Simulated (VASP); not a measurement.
## ZrO2: O into a neighbouring O vacancy

How hard is this move in ZrO2: O into a neighbouring O vacancy? Both ends are relaxed first, then a band of images between them. The start is a computed cell from the Materials Project.

Calculated with VASP 6.6.1; PBEsol; plane waves and PAW (Zr_sv, O).

## Step 1: The host crystal

It takes space group Fm-3m (No. 225, cubic). The conventional cell has a = 5.090 Å, b = 5.090 Å, c = 5.090 Å, α = 90.00°, β = 90.00°, γ = 90.00°. Nearest to Zr lie 8 O at 2.20 Å. Nearest to O lie 4 Zr at 2.20 Å. Farther neighbours and most contacts between anions are not listed.

## Step 2: Relax the host

First cell and atoms are relaxed at a raised cutoff, so that later runs start from this functional's own cell.

File INCAR:

```
SYSTEM = ZrO2
PREC = Accurate
ENCUT = 520
EDIFF = 1E-06
NELM = 120
ISMEAR = 0
SIGMA = 0.1
LREAL = .FALSE.
ALGO = Normal
GGA = PS
NBANDS = 18
LASPH = .TRUE.
LORBIT = 11
LWAVE = .FALSE.
LCHARG = .FALSE.
KPAR = 6
IBRION = 2
NSW = 40
ISIF = 3
EDIFFG = -0.02
POTIM = 0.4
```

File POSCAR:

```
ZrO2
1.0
    0.0000000000      2.5450727058      2.5450727058
    2.5450727058      0.0000000000      2.5450727058
    2.5450727058      2.5450727058      0.0000000000
Zr O
1 2
Direct
    0.0000000000      0.0000000000      0.0000000000
    0.7500000000      0.7500000000      0.7500000000
    0.2500000000      0.2500000000      0.2500000000
```

File KPOINTS:

```
Automatic mesh
0
Gamma
6 6 6
0 0 0
```

Potentials, in the order of the species: Zr_sv and O (PBE family, release 64).

Run with:

```
$ mpirun -np 6 vasp_std
```

What it wrote:

```text
[banner, memory and clock lines left out]
running    6 mpi-ranks, on    1 nodes
 distrk:  each k-point on    1 cores,    6 groups
 distr:  one band on    1 cores,    1 groups

 POSCAR found type information on POSCAR ZrO
 POSCAR found :  2 types and       3 ions
|                                                                             |
|           W    W    AA    RRRRR   N    N  II  N    N   GGGG   !!!           |
|           W    W   A  A   R    R  NN   N  II  NN   N  G    G  !!!           |
|           W    W  A    A  R    R  N N  N  II  N N  N  G       !!!           |
|           W WW W  AAAAAA  RRRRR   N  N N  II  N  N N  G  GGG   !            |
|           WW  WW  A    A  R   R   N   NN  II  N   NN  G    G                |
|           W    W  A    A  R    R  N    N  II  N    N   GGGG   !!!           |
|                                                                             |
|     For optimal performance we recommend to set                             |
|       NCORE = 2 up to number-of-cores-per-socket                            |
|     NCORE specifies how many cores store one orbital (NPAR=cpu/NCORE).      |
|     This setting can greatly improve the performance of VASP for DFT.       |
|     The default, NCORE=1 might be grossly inefficient on modern             |
|     multi-core architectures or massively parallel machines. Do your        |
|     Unfortunately you need to use the default for GW and RPA                |
|     calculations (for HF NCORE is supported but not extensively tested      |
|     yet).                                                                   |
|                                                                             |

|                                                                             |
|               ----> ADVICE to this user running VASP <----                  |
|                                                                             |
|     You enforced a specific xc type in the INCAR file but a different       |
|     [... a line on the potential file left out ...]
|     I HOPE YOU KNOW WHAT YOU ARE DOING!                                     |
|                                                                             |

 LDA part: xc-table for (Slater+PW92), standard interpolation
 POSCAR, INCAR and KPOINTS ok, starting setup
 FFT: planning ... GRIDC
 FFT: planning ... GRID_SOFT
 FFT: planning ... GRID
 WAVECAR not read
 entering main loop
       N       E                     dE             d eps       ncg     rms          rms(c)
DAV:   1     0.189096386579E+03    0.18910E+03   -0.14443E+04   576   0.137E+03
DAV:   2    -0.267246553368E+02   -0.21582E+03   -0.21124E+03   716   0.361E+02
DAV:   3    -0.354820451481E+02   -0.87574E+01   -0.87211E+01   816   0.701E+01
DAV:   4    -0.357768533411E+02   -0.29481E+00   -0.29466E+00   784   0.904E+00
DAV:   5    -0.357805918362E+02   -0.37385E-02   -0.37384E-02   728   0.106E+00    0.245E+01
DAV:   6    -0.300452576231E+02    0.57353E+01   -0.23275E+01   592   0.396E+01    0.908E+00
DAV:   7    -0.299704215218E+02    0.74836E-01   -0.12926E+00   808   0.808E+00    0.687E+00
DAV:   8    -0.299227050047E+02    0.47717E-01   -0.21265E-01   596   0.444E+00    0.675E-01
DAV:   9    -0.299200869871E+02    0.26180E-02   -0.21966E-02   730   0.108E+00    0.433E-01
DAV:  10    -0.299207491797E+02   -0.66219E-03   -0.41783E-03   612   0.662E-01    0.193E-01
DAV:  11    -0.299207564297E+02   -0.72501E-05   -0.12685E-03   590   0.335E-01    0.161E-01
DAV:  12    -0.299206765589E+02    0.79871E-04   -0.24251E-04   624   0.142E-01    0.805E-03
DAV:  13    -0.299206776469E+02   -0.10880E-05   -0.78847E-06   728   0.240E-02    0.924E-03
DAV:  14    -0.299206772848E+02    0.36206E-06   -0.23213E-06   476   0.122E-02
   1 F= -.29920677E+02 E0= -.29920677E+02  d E =-.299207E+02
 curvature:   0.00 expect dE= 0.000E+00 dE for cont linesearch  0.000E+00
 trial: gam= 0.00000 g(F)=  0.140E-47 g(S)=  0.187E-01 ort = 0.000E+00 (trialstep = 0.100E+01)
 search vector abs. value=  0.187E-01
 bond charge predicted
       N       E                     dE             d eps       ncg     rms          rms(c)
DAV:   1    -0.300279692137E+02   -0.10729E+00   -0.34056E+00   618   0.177E+01    0.385E+00
DAV:   2    -0.299369909366E+02    0.90978E-01   -0.28741E-01   652   0.438E+00    0.143E+00
DAV:   3    -0.299188854702E+02    0.18105E-01   -0.68879E-02   772   0.213E+00    0.299E-01
DAV:   4    -0.299192550035E+02   -0.36953E-03   -0.75638E-03   862   0.562E-01    0.295E-01
DAV:   5    -0.299201933129E+02   -0.93831E-03   -0.66292E-04   916   0.151E-01    0.145E-01
DAV:   6    -0.299207399301E+02   -0.54662E-03   -0.89574E-04   926   0.160E-01    0.166E-02
DAV:   7    -0.299207382918E+02    0.16382E-05   -0.86219E-06   614   0.219E-02    0.118E-02
DAV:   8    -0.299207421763E+02   -0.38844E-05   -0.28294E-06   534   0.178E-02    0.422E-03
DAV:   9    -0.299207419609E+02    0.21533E-06   -0.89381E-08   298   0.339E-03
   2 F= -.29920742E+02 E0= -.29920742E+02  d E =-.646761E-04
 trial-energy change:   -0.000065  1 .order    0.000095   -0.018662    0.018852
 step:   0.5039(harm=  0.4975)  dis= 0.00000  next Energy=   -29.925399 (dE=-0.472E-02)
 bond charge predicted
       N       E                     dE             d eps       ncg     rms          rms(c)
DAV:   1    -0.299512298502E+02   -0.30488E-01   -0.83264E-01   626   0.878E+00    0.188E+00
DAV:   2    -0.299297197436E+02    0.21510E-01   -0.73587E-02   674   0.222E+00    0.730E-01
DAV:   3    -0.299250607614E+02    0.46590E-02   -0.16191E-02   786   0.104E+00    0.143E-01
DAV:   4    -0.299250819417E+02   -0.21180E-04   -0.19605E-03   858   0.301E-01    0.141E-01
DAV:   5    -0.299252780302E+02   -0.19609E-03   -0.14509E-04   918   0.719E-02    0.744E-02
DAV:   6    -0.299254043241E+02   -0.12629E-03   -0.24298E-04   932   0.838E-02    0.840E-03
DAV:   7    -0.299254042528E+02    0.71331E-07   -0.27100E-06   570   0.120E-02
   3 F= -.29925404E+02 E0= -.29925404E+02  d E =-.472697E-02
 curvature:  -0.25 expect dE=-0.114E-06 dE for cont linesearch -0.114E-06
 trial: gam= 0.00000 g(F)=  0.325E-47 g(S)=  0.459E-06 ort =-0.926E-04 (trialstep = 0.901E+00)
 search vector abs. value=  0.460E-06
 reached required accuracy - stopping structural energy minimisation
```

Elapsed: 21 s, on 6 MPI ranks of Intel Xeon Platinum 8259CL at 2.50GHz (Skylake/Cascade Lake), shared host; peak memory 0.95 GiB; 1.7 min of CPU time.

Lines that name or quote the potential files are left out of all logs, and their timing lines are given in words.

OUTCAR, selected parts (step 2):

```text
ion  position               nearest neighbor table
   1  0.000  0.000  0.000-   2 2.20   2 2.20   2 2.20   2 2.20   3 2.20   3 2.20   3 2.20   3 2.20

  LATTYP: Found a face centered cubic cell.
 ALAT       =     5.0901454116

 Subroutine GETGRP returns: Found 48 space group operations
 (whereof 48 operations were pure point group operations)

The static configuration has the point symmetry O_h .

 Found     16 irreducible k-points:

   k-points           NKPTS =     16   k-points in BZ     NKDIM =     16   number of bands    NBANDS=     18

   dimension x,y,z NGX =    28 NGY =   28 NGZ =   28
   dimension x,y,z NGXF=    56 NGYF=   56 NGZF=   56

   ENCUT  =  520.0 eV  38.22 Ry    6.18 a.u.   6.69  6.69  6.69*2*pi/ulx,y,z

   NELECT =      24.0000    total number of electrons

 k-points in reciprocal lattice and weights: Automatic mesh
   0.00000000  0.00000000  0.00000000       0.005
   0.16666667  0.00000000  0.00000000       0.037
   0.33333333  0.00000000  0.00000000       0.037
   0.50000000  0.00000000  0.00000000       0.019
   0.16666667  0.16666667  0.00000000       0.028
   0.33333333  0.16666667  0.00000000       0.111
   0.50000000  0.16666667  0.00000000       0.111
  -0.33333333  0.16666667  0.00000000       0.111
  -0.16666667  0.16666667  0.00000000       0.056
[...]
-0.33333333  0.33333333  0.16666667       0.111
  -0.33333333  0.50000000  0.16666667       0.056

 average (electrostatic) potential at core
       1 -75.3982       2 -66.3973       3 -66.3973

 E-fermi :   7.7998

 k-point     1 :       0.0000    0.0000    0.0000
  band No.  band energies     occupation
    ...
      8       1.8773      2.00000
      9       1.8773      2.00000
     10       6.6964      2.00000
     11       6.6964      2.00000
     12       6.6964      2.00000
     13      10.5588      0.00000
     14      10.5588      0.00000
     15      13.7128      0.00000
     16      16.8075      0.00000
     17      16.8075      0.00000
    ...

 k-point     2 :       0.1667    0.0000    0.0000
  band No.  band energies     occupation
    ...
      8       2.1413      2.00000
      9       2.6150      2.00000
     10       6.0812      2.00000
     11       6.2313      2.00000
     12       6.2313      2.00000
     13      11.0309      0.00000
     14      11.0309      0.00000
     15      14.3476      0.00000
     16      16.0782      0.00000
     17      16.4167      0.00000
    ...

 k-point     3 :       0.3333    0.0000    0.0000
  band No.  band energies     occupation
    ...
      8       2.6688      2.00000
      9       4.0130      2.00000
     10       5.1289      2.00000
     11       5.6766      2.00000
     12       5.6766      2.00000
     13      11.3666      0.00000
     14      11.3666      0.00000
     15      13.5878      0.00000
     16      15.9349      0.00000
     17      15.9349      0.00000
    ...

  Total        0.0034504      0.0034504      0.0034504     -0.0000000      0.0000000     -0.0000000
  in kB        0.1699567      0.1699567      0.1699567     -0.0000000      0.0000000     -0.0000000
  external PRESSURE =       0.1699567 kB  Pullay stress =       0.0000000 kB

  energy-cutoff  :      520.00
  volume of cell :       32.53
      direct lattice vectors                 reciprocal lattice vectors
    -0.000000000  2.533601246  2.533601246    -0.197347551  0.197347551  0.197347551
     2.533601246 -0.000000000  2.533601246     0.197347551 -0.197347551  0.197347551
     2.533601246  2.533601246  0.000000000     0.197347551  0.197347551 -0.197347551

 POSITION                                       TOTAL-FORCE (eV/Angst)
 -----------------------------------------------------------------------------------
      0.00000      0.00000      0.00000        -0.000000     -0.000000     -0.000000
      3.80040      3.80040      3.80040        -0.000000     -0.000000     -0.000000
      1.26680      1.26680      1.26680         0.000000      0.000000      0.000000
 -----------------------------------------------------------------------------------
    total drift:                                0.000000      0.000000      0.000000

  FREE ENERGIE OF THE ION-ELECTRON SYSTEM (eV)
  ---------------------------------------------------
  free  energy   TOTEN  =       -29.9254042528 eV

  energy  without entropy=      -29.9254042528  energy(sigma->0) =      -29.92540425

 reached required accuracy - stopping structural energy minimisation

 total charge
# of ion       s       p       d       tot
------------------------------------------
    1        2.174   6.054   1.337   9.564
    2        1.559   3.525   0.000   5.084
    3        1.559   3.525   0.000   5.084
--------------------------------------------------
tot          5.292  13.104   1.337  19.733

[... 3 further parts left out ...]
```

CONTCAR:

```
ZrO2
   1.00000000000000
    -0.0000000000000000    2.5336012458618478    2.5336012458618478
     2.5336012458618478   -0.0000000000000000    2.5336012458618478
     2.5336012458618478    2.5336012458618478    0.0000000000000000
  Zr              O
     1     2
Direct
     0.0000000000000000    0.0000000000000000    0.0000000000000000
     0.7500000000000000    0.7500000000000000    0.7500000000000000
     0.2500000000000000    0.2500000000000000    0.2500000000000000
```

The gap is read on the k-mesh alone, so it is an upper bound where the band edges lie off the mesh. The PAW data sets were made with PBE, which is usual practice but a small mismatch for other functionals. The run keeps the 48 symmetry operations of its start, so it cannot find a distortion of lower symmetry.

The steps of the relaxation:

| step | energy less that of the first step (eV) | largest force (eV/Å) | pressure (GPa) | volume (Å³) |
| --- | --- | --- | --- | --- |
| 1 | 0.0000 | 0.0000 | -3.38 | 32.97 |
| 2 | -0.0001 | 0.0000 | 3.51 | 32.09 |
| 3 | -0.0047 | 0.0000 | 0.02 | 32.53 |

| conventional cell, symmetrised | before | after | change |
| --- | --- | --- | --- |
| a (Å) | 5.090 | 5.067 | -0.5 % |
| b (Å) | 5.090 | 5.067 | -0.5 % |
| c (Å) | 5.090 | 5.067 | -0.5 % |
| volume (Å³/atom) | 10.99 | 10.84 | -1.3 % |

Final coordinates:

```xyz
3
Lattice="0.0000 2.5336 2.5336 2.5336 0.0000 2.5336 2.5336 2.5336 0.0000" Properties=species:S:1:pos:R:3 pbc="T T T"
Zr    0.0000    0.0000    0.0000
O     3.8004    3.8004    3.8004
O     1.2668    1.2668    1.2668
```

A gap read on the k-mesh alone can miss the band edges.

This step gave:

```yaml
electronic_cycles: 30
electrons: 24
free_energy_toten: -29.93 eV
fermi_energy: 7.800 eV
labelled_metallic_from_the_levels_on_this_mesh: no
gap_on_the_k_mesh: 3.317 eV
least_direct_gap_on_the_k_mesh: 3.752 eV
```

The run ended after 3 ionic steps, 0.005 eV below its first step, once forces and stress met EDIFFG = -0.02.

[end of part 1 of 7]

[Lines on the potential files, build, host, timing and source positions are cut from VASP's logs without a mark.]

[Logs are printed without paths, hosts, clocks, repeated set-up lines and the standing remarks that a program may print on its own settings, such as how far it seeks lower states.]

[Hosts, paths, dates, database ids (printed as entryN), source tags and the programs' standing remarks are cut or masked in the printed files.]

[Runs that stopped without an error message from VASP are left out.]
